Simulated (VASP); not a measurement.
# Lattice vibrations of MnSb, part 2 of 3

How does the lattice of MnSb vibrate? The start is a cell from a database of measured crystal structures.

VASP 6.6.1; PBE, spin-polarised from a ferromagnetic start; plane waves and PAW (Sb, Mn_pv).

Still holding for the runs below: The magnetic state follows from one typed start and may not be the lowest.

So far. Step 2 (Relax the host): The run ended after 6 ionic steps, 0.057 eV below its first step, once forces and stress met EDIFFG = -0.02.

The database entry behind the starting cell differs from later determinations by our own check (a about 0.5 % long), so it need not match the best structure at ambient conditions.

**3. Relax the host again, on a new basis**

The volume changed by more than 5 %, so the plane waves of the start no longer fit; a second relaxation removes that error.

Input file INCAR:

```
SYSTEM = MnSb
PREC = Accurate
ENCUT = 360
EDIFF = 1E-06
NELM = 120
ISMEAR = 0
SIGMA = 0.05
LREAL = .FALSE.
ALGO = Normal
GGA = PE
NBANDS = 31
ISPIN = 2
MAGMOM = 0 0 4 4
LASPH = .TRUE.
LMAXMIX = 4
LORBIT = 11
LWAVE = .FALSE.
LCHARG = .FALSE.
KPAR = 4
IBRION = 2
NSW = 30
ISIF = 3
EDIFFG = -0.02
POTIM = 0.4
```

Input file POSCAR:

```
MnSb
1.0
    4.0997031879      0.0000000000      0.0000000000
   -2.0498515940      3.5504471087      0.0000000000
    0.0000000000      0.0000000000      5.6246291695
Sb Mn
2 2
Direct
    0.6666666667      0.3333333333      0.7500000000
    0.3333333333      0.6666666667      0.2500000000
    0.0000000000      0.0000000000      0.5000000000
    0.0000000000      0.0000000000      0.0000000000
```

Input file KPOINTS:

```
Automatic mesh
0
Gamma
5 5 4
0 0 0
```

The projector-augmented-wave data sets are Sb and Mn_pv (PBE family, release 64).

On the command line:

```console
mpirun -np 4 vasp_std
```

The program printed:

```text
[... set-up lines as in an earlier step ...]
 entering main loop
       N       E                     dE             d eps       ncg     rms          rms(c)
DAV:   1     0.265757131019E+03    0.26576E+03   -0.15883E+04  2116   0.905E+02
DAV:   2    -0.146000240208E+02   -0.28036E+03   -0.26700E+03  2014   0.289E+02
DAV:   3    -0.278027893162E+02   -0.13203E+02   -0.13024E+02  2205   0.737E+01
DAV:   4    -0.280014964140E+02   -0.19871E+00   -0.19858E+00  2015   0.923E+00
DAV:   5    -0.280064283969E+02   -0.49320E-02   -0.49319E-02  2210   0.151E+00    0.154E+01
DAV:   6    -0.289478487235E+02   -0.94142E+00   -0.18479E+01  2049   0.437E+01    0.183E+01
DAV:   7    -0.263219199937E+02    0.26259E+01   -0.83658E+00  2063   0.306E+01    0.548E+00
DAV:   8    -0.263761481998E+02   -0.54228E-01   -0.41099E-01  1965   0.380E+00    0.278E+00
DAV:   9    -0.263733366694E+02    0.28115E-02   -0.10540E-01  2064   0.237E+00    0.137E+00
DAV:  10    -0.263765113975E+02   -0.31747E-02   -0.12960E-02  1979   0.783E-01    0.703E-01
DAV:  11    -0.263785801655E+02   -0.20688E-02   -0.34071E-03  2035   0.448E-01    0.209E-01
DAV:  12    -0.263786206004E+02   -0.40435E-04   -0.56747E-04  2073   0.168E-01    0.740E-02
DAV:  13    -0.263786105786E+02    0.10022E-04   -0.89423E-05  2098   0.623E-02    0.548E-02
DAV:  14    -0.263786313759E+02   -0.20797E-04   -0.50966E-05  2016   0.583E-02    0.175E-02
DAV:  15    -0.263786303944E+02    0.98148E-06   -0.35047E-06  1911   0.137E-02
   1 F= -.26378630E+02 E0= -.26377432E+02  d E =-.263786E+02  mag=     6.5470
 curvature:   0.00 expect dE= 0.000E+00 dE for cont linesearch  0.000E+00
 trial: gam= 0.00000 g(F)=  0.152E-46 g(S)=  0.641E-04 ort = 0.000E+00 (trialstep = 0.100E+01)
 search vector abs. value=  0.641E-04
 reached required accuracy - stopping structural energy minimisation
```

Run time: 14 s. Hardware: 4 MPI ranks of Intel Xeon Platinum 8488C (Sapphire Rapids), shared host; peak memory 0.78 GiB.

From OUTCAR (step 3):

```text
  LATTYP: Found a hexagonal cell.
 ALAT       =     4.0997031879
 C/A-ratio  =     1.3719600936

 Found     15 irreducible k-points:

   ENCUT  =  360.0 eV  26.46 Ry    5.14 a.u.   6.34  6.34  8.70*2*pi/ulx,y,z

   NELECT =      36.0000    total number of electrons

 E-fermi :   8.2682

 spin component 1
 k-point     1 :       0.0000    0.0000    0.0000
  band No.  band energies     occupation
    ...
     15       5.6666      1.00000
     16       5.6666      1.00000
     17       6.5143      1.00000
     18       6.5143      1.00000
     19       8.0161      1.00000
     20       8.7617      0.00000
     21       8.7617      0.00000
     22      10.6886      0.00000
     23      10.6886      0.00000
     24      11.1371      0.00000
    ...

 k-point     2 :       0.2000   -0.0000    0.0000
  band No.  band energies     occupation
    ...
     17       6.4515      1.00000
     18       6.5121      1.00000
     19       6.7927      1.00000
     20       7.7231      1.00000
     21       7.8564      1.00000
     22       9.2107      0.00000
     23      10.7478      0.00000
     24      11.2339      0.00000
     25      12.4535      0.00000
     26      13.8444      0.00000
    ...

 k-point     3 :       0.4000    0.0000    0.0000
  band No.  band energies     occupation
    ...
     18       6.3481      1.00000
     19       6.3806      1.00000
     20       6.5086      1.00000
     21       6.9609      1.00000
     22       7.8315      1.00000
     23       9.3977      0.00000
     24      11.5919      0.00000
     25      11.8969      0.00000
     26      13.0399      0.00000
     27      13.2972      0.00000
    ...

 k-point     4 :       0.2000    0.2000    0.0000
  band No.  band energies     occupation
    ...
     17       5.9679      1.00000
     18       6.4053      1.00000
     19       6.4981      1.00000
     20       6.5739      1.00000
     21       7.5130      1.00000
     22       9.4496      0.00000
     23       9.4755      0.00000
     24       9.6447      0.00000
     25      11.7331      0.00000
     26      13.6912      0.00000
    ...

  Total        0.0465351      0.0465351      0.0481297     -0.0000000     -0.0000000      0.0000000
  in kB        0.9106724      0.9106724      0.9418774     -0.0000000     -0.0000000      0.0000000
  external PRESSURE =       0.9210740 kB  Pullay stress =       0.0000000 kB

  energy-cutoff  :      360.00
  volume of cell :       81.87
      direct lattice vectors                 reciprocal lattice vectors
     4.099703188  0.000000000  0.000000000     0.243920097  0.140827334  0.000000000
    -2.049851594  3.550447109  0.000000000     0.000000000  0.281654668  0.000000000
     0.000000000  0.000000000  5.624629170     0.000000000  0.000000000  0.177789499

 POSITION                                       TOTAL-FORCE (eV/Angst)
 -----------------------------------------------------------------------------------
      2.04985      1.18348      4.21847         0.000000     -0.000000      0.000000
     -0.00000      2.36696      1.40616        -0.000000      0.000000      0.000000
      0.00000      0.00000      2.81231        -0.000000      0.000000      0.000000
      0.00000      0.00000      0.00000         0.000000      0.000000      0.000000
 -----------------------------------------------------------------------------------
    total drift:                               -0.000000      0.000000     -0.000000

  FREE ENERGIE OF THE ION-ELECTRON SYSTEM (eV)
  ---------------------------------------------------
  free  energy   TOTEN  =       -26.3786303944 eV

  energy  without entropy=      -26.3762344290  energy(sigma->0) =      -26.37743241

 total charge
# of ion       s       p       d       tot
------------------------------------------
    1        1.141   1.283   0.047   2.470
    2        1.141   1.283   0.047   2.470
    3        0.284   6.227   5.064  11.575
    4        0.284   6.227   5.064  11.575
--------------------------------------------------
tot          2.850  15.019  10.221  28.090

[... 6 parts as in an earlier step ...]

[... 11 further parts left out ...]
```

Little changed from the start: no atom moved by 0.005 Å and no cell edge by 0.1 %.

Numbers from this step:

| Item | Value |
| --- | --- |
| electronic cycles | 15 |
| free energy (TOTEN) | -26.38 eV |
| energy at zero smearing | -26.38 eV |
| pressure | 0.09211 GPa |

The start already met the threshold, so nothing moved.

**4. Tight relaxation**

Force constants are second derivatives, so residual forces and stress must first be far smaller than in an ordinary relaxation. Smearing, mesh and cutoff differ from the relaxation before, which can move the cell too.

Input file INCAR:

```
SYSTEM = MnSb
PREC = Accurate
ENCUT = 350
EDIFF = 1E-08
NELM = 120
ISMEAR = 1
SIGMA = 0.2
LREAL = .FALSE.
ALGO = Fast
GGA = PE
NBANDS = 31
ISPIN = 2
MAGMOM = 0 0 4 4
LASPH = .TRUE.
LMAXMIX = 4
LORBIT = 11
LWAVE = .FALSE.
LCHARG = .FALSE.
KPAR = 4
IBRION = 1
NSW = 30
ISIF = 3
EDIFFG = -0.002
POTIM = 0.4
```

POSCAR is that of step 3.

Input file KPOINTS:

```
Automatic mesh
0
Gamma
9 9 6
0 0 0
```

On the command line:

```console
mpirun -np 4 vasp_std
```

The program printed:

```text
[... set-up lines as in an earlier step ...]
 entering main loop
       N       E                     dE             d eps       ncg     rms          rms(c)
DAV:   1     0.264795616434E+03    0.26480E+03   -0.15547E+04  6760   0.893E+02
DAV:   2    -0.147452140527E+02   -0.27954E+03   -0.26700E+03  6400   0.290E+02
DAV:   3    -0.278233471357E+02   -0.13078E+02   -0.12890E+02  7014   0.734E+01
DAV:   4    -0.280212732575E+02   -0.19793E+00   -0.19779E+00  6449   0.919E+00
DAV:   5    -0.280261877980E+02   -0.49145E-02   -0.49145E-02  6963   0.151E+00    0.154E+01
RMM:   6    -0.290126827140E+02   -0.98649E+00   -0.19299E+01  5958   0.287E+01    0.179E+01
RMM:   7    -0.263648385073E+02    0.26478E+01   -0.48036E+00  5952   0.141E+01    0.501E+00
RMM:   8    -0.263789377226E+02   -0.14099E-01   -0.14445E-01  5956   0.234E+00    0.253E+00
RMM:   9    -0.263728001006E+02    0.61376E-02   -0.66236E-02  5955   0.136E+00    0.108E+00
RMM:  10    -0.263776148988E+02   -0.48148E-02   -0.91509E-03  5998   0.634E-01    0.489E-01
RMM:  11    -0.263788227991E+02   -0.12079E-02   -0.25800E-03  5982   0.326E-01    0.175E-01
RMM:  12    -0.263788777962E+02   -0.54997E-04   -0.62126E-04  6071   0.176E-01    0.630E-02
RMM:  13    -0.263789178904E+02   -0.40094E-04   -0.14729E-04  6102   0.801E-02    0.277E-02
RMM:  14    -0.263789199863E+02   -0.20958E-05   -0.34014E-05  6044   0.405E-02    0.799E-03
RMM:  15    -0.263789210516E+02   -0.10653E-05   -0.98324E-06  6351   0.187E-02    0.381E-03
RMM:  16    -0.263789210978E+02   -0.46181E-07   -0.17345E-06  6394   0.710E-03    0.194E-03
RMM:  17    -0.263789212059E+02   -0.10809E-06   -0.44292E-07  5723   0.309E-03    0.889E-04
RMM:  18    -0.263789216071E+02   -0.40123E-06   -0.92339E-08  5214   0.162E-03    0.566E-04
RMM:  19    -0.263789216825E+02   -0.75373E-07   -0.34631E-08  4460   0.917E-04    0.243E-04
RMM:  20    -0.263789217335E+02   -0.51040E-07   -0.47704E-09  3598   0.395E-04    0.110E-04
RMM:  21    -0.263789217407E+02   -0.72223E-08   -0.14711E-09  3275   0.226E-04
   1 F= -.26378922E+02 E0= -.26381592E+02  d E =-.263789E+02  mag=     6.4074
 BRION: g(F)=  0.110E-46 g(S)=  0.383E-02
 bond charge predicted
       N       E                     dE             d eps       ncg     rms          rms(c)
DAV:   1    -0.264690721117E+02   -0.90150E-01   -0.87334E-01  6673   0.979E+00    0.291E+00
RMM:   2    -0.264846904022E+02   -0.15618E-01   -0.62076E-01  5967   0.541E+00    0.357E+00
RMM:   3    -0.263832073198E+02    0.10148E+00   -0.14091E-01  5952   0.245E+00    0.461E-01
RMM:   4    -0.263818403213E+02    0.13670E-02   -0.41572E-03  5952   0.296E-01    0.247E-01
RMM:   5    -0.263811423958E+02    0.69793E-03   -0.15048E-03  5953   0.222E-01    0.790E-02
RMM:   6    -0.263811402534E+02    0.21425E-05   -0.14703E-04  6080   0.772E-02    0.580E-02
RMM:   7    -0.263811279507E+02    0.12303E-04   -0.31343E-05  6285   0.330E-02    0.239E-02
RMM:   8    -0.263811253264E+02    0.26243E-05   -0.95837E-06  5960   0.218E-02    0.968E-03
RMM:   9    -0.263811249211E+02    0.40527E-06   -0.22769E-06  6254   0.844E-03    0.642E-03
RMM:  10    -0.263811239344E+02    0.98665E-06   -0.31871E-07  6257   0.332E-03    0.327E-03
RMM:  11    -0.263811238462E+02    0.88217E-07   -0.72738E-08  5572   0.171E-03    0.817E-04
RMM:  12    -0.263811239239E+02   -0.77684E-07   -0.23984E-08  4539   0.876E-04    0.442E-04
RMM:  13    -0.263811239582E+02   -0.34323E-07   -0.47517E-09  3618   0.406E-04    0.204E-04
RMM:  14    -0.263811239699E+02   -0.11643E-07   -0.15817E-09  3457   0.259E-04    0.811E-05
RMM:  15    -0.263811240048E+02   -0.34910E-07   -0.46695E-10  2848   0.151E-04    0.607E-05
RMM:  16    -0.263811239991E+02    0.56552E-08   -0.97383E-11  1617   0.978E-05
   2 F= -.26381124E+02 E0= -.26383997E+02  d E =-.220226E-02  mag=     6.3535
[...]
3 F= -.26381183E+02 E0= -.26384103E+02  d E =-.594945E-04  mag=     6.3462
[...]
4 F= -.26381191E+02 E0= -.26384123E+02  d E =-.751765E-05  mag=     6.3467
 BRION: g(F)=  0.123E-47 g(S)=  0.245E-05 retain N=  2 mean eig= 2.29
 eig:   1.583  3.001
 bond charge predicted
       N       E                     dE             d eps       ncg     rms          rms(c)
DAV:   1    -0.263812417625E+02   -0.50742E-04   -0.13429E-03  6911   0.240E-01    0.537E-02
RMM:   2    -0.263812047444E+02    0.37018E-04   -0.89939E-05  5967   0.687E-02    0.430E-02
RMM:   3    -0.263811955056E+02    0.92387E-05   -0.35814E-05  5958   0.403E-02    0.234E-02
RMM:   4    -0.263811954247E+02    0.80964E-07   -0.66008E-06  5952   0.136E-02    0.684E-03
RMM:   5    -0.263811927590E+02    0.26657E-05   -0.12660E-06  5954   0.596E-03    0.270E-03
RMM:   6    -0.263811930287E+02   -0.26976E-06   -0.22557E-07  6065   0.254E-03    0.155E-03
RMM:   7    -0.263811939304E+02   -0.90165E-06   -0.70137E-08  4869   0.131E-03    0.809E-04
RMM:   8    -0.263811941609E+02   -0.23048E-06   -0.15188E-08  3907   0.621E-04    0.244E-04
RMM:   9    -0.263811940715E+02    0.89342E-07   -0.32614E-09  3375   0.354E-04    0.180E-04
RMM:  10    -0.263811940744E+02   -0.28867E-08   -0.89703E-10  2606   0.189E-04
   5 F= -.26381194E+02 E0= -.26384142E+02  d E =-.306311E-05  mag=     6.3471
 BRION: g(F)=  0.427E-48 g(S)=  0.543E-09 retain N=  1 mean eig= 2.62
 eig:   2.621
 reached required accuracy - stopping structural energy minimisation
```

It took 2 min on 4 MPI ranks; peak memory 1 GiB.

Parts of OUTCAR (step 4):

```text
 Found     48 irreducible k-points:

   k-points           NKPTS =     48   k-points in BZ     NKDIM =     48   number of bands    NBANDS=     31

   ENCUT  =  350.0 eV  25.72 Ry    5.07 a.u.   6.25  6.25  8.58*2*pi/ulx,y,z

   NELECT =      36.0000    total number of electrons

 E-fermi :   8.4445

 spin component 1
 k-point     1 :       0.0000    0.0000    0.0000
  band No.  band energies     occupation
    ...
     15       5.8311      1.00000
     16       5.8312      1.00000
     17       6.7112      1.00000
     18       6.7112      1.00000
     19       8.2393      1.02763
     20       8.9041     -0.00272
     21       8.9041     -0.00272
     22      10.8765     -0.00000
     23      10.8765     -0.00000
     24      11.3296     -0.00000
    ...

 k-point     2 :       0.1111   -0.0000    0.0000
  band No.  band energies     occupation
    ...
     16       5.8646      1.00000
     17       6.6867      1.00000
     18       6.7104      1.00000
     19       7.9596      1.00161
     20       8.1931      1.03530
     21       8.4901      0.31251
     22      10.1004     -0.00000
     23      11.1315     -0.00000
     24      11.2656     -0.00000
     25      12.5110      0.00000
    ...

 k-point     3 :       0.2222   -0.0000    0.0000
  band No.  band energies     occupation
    ...
     17       6.6373      1.00000
     18       6.7086      1.00000
     19       6.7626      1.00000
     20       7.6991      1.00000
     21       8.0221      1.00547
     22       9.2290     -0.00000
     23      10.7883     -0.00000
     24      11.4946     -0.00000
     25      12.5405      0.00000
     26      13.9414      0.00000
    ...

 k-point     4 :       0.3333    0.0000    0.0000
  band No.  band energies     occupation
    ...
     18       6.5939      1.00000
     19       6.7066      1.00000
     20       6.9051      1.00000
     21       7.5807      1.00000
     22       8.4076      0.65347
     23       9.9507     -0.00000
     24      11.7271     -0.00000
     25      12.1812     -0.00000
     26      13.5492      0.00000
     27      13.7286      0.00000
    ...

  Total        0.0000814      0.0000814      0.0002074     -0.0000000      0.0000000      0.0000000
  in kB        0.0016108      0.0016108      0.0041056     -0.0000000      0.0000000      0.0000000
  external PRESSURE =       0.0024424 kB  Pullay stress =       0.0000000 kB

  energy-cutoff  :      350.00
  volume of cell :       80.92
      direct lattice vectors                 reciprocal lattice vectors
     4.087764446  0.000000000 -0.000000000     0.244632491  0.141238635 -0.000000000
    -2.043882223  3.540107855  0.000000000    -0.000000000  0.282477269 -0.000000000
    -0.000000000  0.000000000  5.591658608     0.000000000 -0.000000000  0.178837814

 POSITION                                       TOTAL-FORCE (eV/Angst)
 -----------------------------------------------------------------------------------
      2.04388      1.18004      4.19374        -0.000000      0.000000      0.000000
     -0.00000      2.36007      1.39791        -0.000000     -0.000000      0.000000
     -0.00000      0.00000      2.79583         0.000000     -0.000000      0.000000
     -0.00000     -0.00000     -0.00000         0.000000     -0.000000      0.000000
 -----------------------------------------------------------------------------------
    total drift:                               -0.000000      0.000000     -0.000000

  FREE ENERGIE OF THE ION-ELECTRON SYSTEM (eV)
  ---------------------------------------------------
  free  energy   TOTEN  =       -26.3811940744 eV

  energy  without entropy=      -26.3900367709  energy(sigma->0) =      -26.38414164

 total charge
# of ion       s       p       d       tot
------------------------------------------
    1        1.134   1.288   0.049   2.472
    2        1.134   1.288   0.049   2.472
    3        0.286   6.232   5.072  11.590
    4        0.286   6.232   5.072  11.590
--------------------------------------------------
tot          2.839  15.041  10.243  28.124

 magnetization (x)
# of ion       s       p       d       tot
------------------------------------------
    1        0.006  -0.135   0.006  -0.123
    2        0.006  -0.135   0.006  -0.123
    3        0.034   0.027   3.154   3.215
    4        0.034   0.027   3.154   3.215
--------------------------------------------------
tot          0.080  -0.215   6.320   6.185

[... 6 parts as in an earlier step ...]

[... 10 further parts left out ...]
```

[end of part 2 of 3]

[Lines on the potential files, build, host, timing and source positions are cut from VASP's logs without a mark.]

[Logs are printed without paths, hosts, clocks, repeated set-up lines and the standing remarks that a program may print on its own settings, such as how far it seeks lower states.]

[Hosts, paths, dates, database ids (printed as entryN), source tags and the programs' standing remarks are cut or masked in the printed files.]

[Runs that stopped without an error message from VASP are left out.]
